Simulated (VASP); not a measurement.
# SrMg (R-3m) in VASP: settings compared, part 2 of 2

VASP 6.6.1. Earlier steps stand in the parts before.

### 5 Relaxation of cell and atoms, BLYP+D3(BJ)

This run uses another cell than the first one, of 39.88 Å³/atom.

Contents of INCAR:

```
SYSTEM = SrMg
PREC     = Accurate       ! precision mode
ENCUT    = 600            ! plane-wave cutoff, eV
EDIFF    = 1E-6           ! SCF threshold, eV
ISMEAR   = -1             ! smearing method
SIGMA    = 0.2            ! smearing width, eV
LREAL    = .False.        ! projectors in reciprocal space
LASPH    = .True.         ! aspherical terms in the spheres
NELM     = 60             ! most SCF steps
ALGO     = Normal         ! electronic algorithm
ISIF     = 3              ! what is computed and relaxed
LWAVE    = .False.        ! write WAVECAR
LCHARG   = .False.        ! write CHGCAR
GGA      = B5             ! functional
ALDAX    = 1.0          
AGGAX    = 1.0          
AGGAC    = 1.0          
ALDAC    = 0.0          
IVDW     = 12             ! dispersion correction
VDW_S6   = 1.0          
VDW_S8   = 2.6996       
VDW_A1   = 0.4298       
VDW_A2   = 4.2359       
IBRION   = 2              ! ionic algorithm
NSW      = 80             ! ionic steps
EDIFFG   = -0.001         ! ionic threshold
```

Contents of KPOINTS:

```
regular mesh
0
Gamma
  5 5 5
  0 0 0
```

Contents of POSCAR:

```
SrMg
1.0
    2.0418070000      1.1788380000      5.5224160000
   -2.0418070000      1.1788380000      5.5224160000
    0.0000000000     -2.3576760000      5.5224160000
Sr Mg
1 1
Direct
    0.5000000000      0.5000000000      0.5000000000
    0.0000000000      0.0000000000      0.0000000000
```

Potentials or basis: VASP PAW PBE potentials, release 64 (Sr_sv, Mg).

Command:

```
cat potpaw_PBE.64/Sr_sv/POTCAR potpaw_PBE.64/Mg/POTCAR > POTCAR
mpirun -np 1 vasp_std > vasp.out
```

OUTCAR:

```text
SYSTEM = SrMg
   PREC = Accurate
   ENCUT = 600
   EDIFF = 1E-6
   ISMEAR = -1
   LREAL = .False.
   LASPH = .True.
   NELM = 60
   ISIF = 3
   GGA = B5
   IVDW = 12
   IBRION = 2
   NSW = 80
   EDIFFG = -0.001
 IVDW          = 12

 ion  position               nearest neighbor table
   1  0.500  0.500  0.500-   2 3.63   2 3.63   2 3.63   2 3.63   2 3.63   2 3.63
   2  0.000  0.000  0.000-   1 3.63   1 3.63   1 3.63   1 3.63   1 3.63   1 3.63

  LATTYP: Found a trigonal (rhomboedric) cell.
 ALAT       =     6.0046409828
 COS(alpha) =     0.7687480670

  Lattice vectors:

 A1 = (   2.0418070000,   1.1788380000,   5.5224160000)
 A2 = (  -2.0418070000,   1.1788380000,   5.5224160000)
 A3 = (   0.0000000000,  -2.3576760000,   5.5224160000)

Analysis of symmetry for initial positions (statically):
[... 284 lines left out ...]

[... ionic steps 4 to 42 ...]

--------------------------------------- Ionic step       43  -------------------------------------------

 number of electron      12.0000000 magnetization

------------------------ aborting loop because EDIFF is reached ----------------------------------------
[... 75 lines left out ...]
--------------------------------------- Ionic step       45  -------------------------------------------

 number of electron      12.0000000 magnetization

 Free energy of the ion-electron system (eV)
  ---------------------------------------------------
  ext. energy  EPLUGINS =         0.00000000
  ---------------------------------------------------
  free energy    TOTEN  =        -1.65034297 eV

  energy without entropy =       -1.41171836  energy(sigma->0) =       -1.53103066

 E-fermi :   2.3676     XC(G=0):  -7.4814

 val. band max:        2.2631868245   @ k =   0.2000  -0.0000   0.0000
 cond. band min:       2.4246249692   @ k =  -0.4000   0.2000   0.2000
 fundamental gap:      0.1614381448
 Fermi energy:         2.3676498731

 k-point     1 :       0.0000    0.0000    0.0000
  band No.  band energies     occupation
      1     -33.6710      2.00000
      2     -15.7614      2.00000
      3     -15.5843      2.00000
      4     -15.5843      2.00000
      5      -2.3973      2.00000
      6       1.9593      1.77025
      7       2.9499      0.10321
      8       5.1967      0.00000
      9       5.1967      0.00000
     10       6.6933      0.00000
[... 265 lines left out ...]
  FREE ENERGIE OF THE ION-ELECTRON SYSTEM (eV)
  ---------------------------------------------------
  free  energy   TOTEN  =        -2.8123355158 eV

  energy  without entropy=       -2.5737109011  energy(sigma->0) =       -2.69302321

 reached required accuracy - stopping structural energy minimisation
```

OSZICAR:

```text
N       E                     dE             d eps       ncg     rms          rms(c)
DAV:   1     0.552152667908E+02    0.55215E+02   -0.60229E+03   380   0.108E+03
DAV:   2     0.227701002862E+01   -0.52938E+02   -0.52119E+02   418   0.189E+02
DAV:   3    -0.159438981100E+01   -0.38714E+01   -0.38421E+01   672   0.459E+01
[... 268 lines left out ...]
DAV:   1    -0.165032847038E+01   -0.18452E-04   -0.21605E-07   190   0.426E-03    0.149E-03
DAV:   2    -0.165032846050E+01    0.98822E-08   -0.90519E-08   190   0.229E-03
  44 F= -.28123355E+01 E0= -.26930245E+01  d E =-.176919E-06
       N       E                     dE             d eps       ncg     rms          rms(c)
DAV:   1    -0.165034297041E+01   -0.14500E-04   -0.17226E-07   190   0.381E-03    0.864E-04
DAV:   2    -0.165034297219E+01   -0.17802E-08   -0.42324E-08   190   0.150E-03
  45 F= -.28123355E+01 E0= -.26930232E+01  d E =-.221548E-06
```

CONTCAR:

```text
SrMg
   1.00000000000000
     1.9464269799263993    1.1237702951067534    5.5025268109893819
    -1.9464269799263993    1.1237702951067534    5.5025268109893819
    -0.0000000000000000   -2.2475405902135068    5.5025268109893819
  Sr              Mg
     1     1
Direct
     0.5000000000000000    0.5000000000000000    0.5000000000000000
     0.0000000000000000    0.0000000000000000    0.0000000000000000

  0.00000000E+00  0.00000000E+00  0.00000000E+00
  0.00000000E+00  0.00000000E+00  0.00000000E+00
```

Run time: 31 min. Hardware: 1 thread of AMD EPYC 7R13, shared host; peak memory 0.32 GiB.

What came out:

| Property | Result |
| --- | --- |
| Free energy | -2.8123 eV |
| Relaxed volume | 36.11 Å³/atom |
| Relaxed cell | a = 5.944 Å, b = 5.944 Å, c = 5.944 Å, α = 38.23°, β = 38.23°, γ = 38.23° |
| Space group after relaxing (to 0.1 Å) | R-3m (No. 166) |
| Energy gained by relaxing | 16.8 meV/atom |
| Ionic steps | 45 |
| Pressure after relaxing | 0.0 GPa |
| Band gap on the k mesh | zero (bands 6 and 7 overlap by 0.40 eV) |
| Dispersion energy per atom | -0.581 eV |

Step by step:
```
step  energy change (eV)  largest force (eV/Å)  pressure (GPa)  volume (Å³)
   1              0.0000                0.0000           -1.27        79.75
   3             -0.0288                0.0000            0.02        73.04
   5             -0.0336                0.0000           -0.02        72.31
   7             -0.0336                0.0000           -0.02        72.28
   9             -0.0335                0.0000            0.06        71.93
  11             -0.0336                0.0000            0.03        72.15
  13             -0.0336                0.0000            0.02        72.18
  15             -0.0336                0.0000            0.01        72.19
  17             -0.0335                0.0000           -0.04        72.41
  19             -0.0336                0.0000           -0.03        72.28
  21             -0.0336                0.0000           -0.02        72.25
  23             -0.0336                0.0000           -0.02        72.25
  25             -0.0336                0.0000           -0.01        72.20
  27             -0.0336                0.0000            0.01        72.16
  29             -0.0336                0.0000            0.03        72.19
  31             -0.0336                0.0000            0.01        72.20
  33             -0.0335                0.0000           -0.04        72.40
  35             -0.0336                0.0000           -0.02        72.26
  37             -0.0336                0.0000           -0.02        72.25
  39             -0.0336                0.0000            0.02        72.12
  41             -0.0336                0.0000            0.02        72.20
  43             -0.0336                0.0000            0.01        72.21
  45             -0.0336                0.0000            0.00        72.22
```

Final structure:
```
Sr Mg
1.0
     1.94643    1.12377    5.50253
    -1.94643    1.12377    5.50253
     0.00000   -2.24754    5.50253
Sr Mg
1 1
Direct
  0.50000 0.50000 0.50000
  0.00000 0.00000 0.00000
```

Caveat: the k points lie up to 0.38 Å⁻¹ apart in the final cell; the PAW data sets were made with another functional, which shifts forces and pressure a little.

### 6 Overview

```tsv
task	level	potentials or basis	cell	cutoff (eV)	gap on the mesh (eV)	pressure (GPa)	relaxed volume (Å³/atom)
single point	PBEsol	VASP PAW PBE potentials, release 64 (Sr_sv, Mg)	a = 6.063 Å, angles 37.9°, 2 atoms	520	none	0.0	-
relaxation of cell and atoms	LDA	VASP PAW LDA potentials, release 64 (Sr_sv, Mg)	relaxed from a = 6.005 Å, angles 39.8°, 2 atoms	600	none	0.0	35.49
relaxation of cell and atoms	PBEsol	VASP PAW PBE potentials, release 64 (Sr_sv, Mg)	relaxed from a = 6.005 Å, angles 39.8°, 2 atoms	600	none	0.0	37.76
relaxation of cell and atoms	BLYP+D3(BJ)	VASP PAW PBE potentials, release 64 (Sr_sv, Mg)	relaxed from a = 6.005 Å, angles 39.8°, 2 atoms	600	none	0.0	36.11
```

Alike in all rows: no spin polarisation; k mesh 5 × 5 × 5; smearing fermi-dirac 0.2 eV.

Caveats: all runs use coarse meshes; the PAW data sets were made with another functional, which shifts forces and pressure a little (at least some runs).

Total energies depend on the potentials used, so only differences within one code and one set of settings carry meaning.
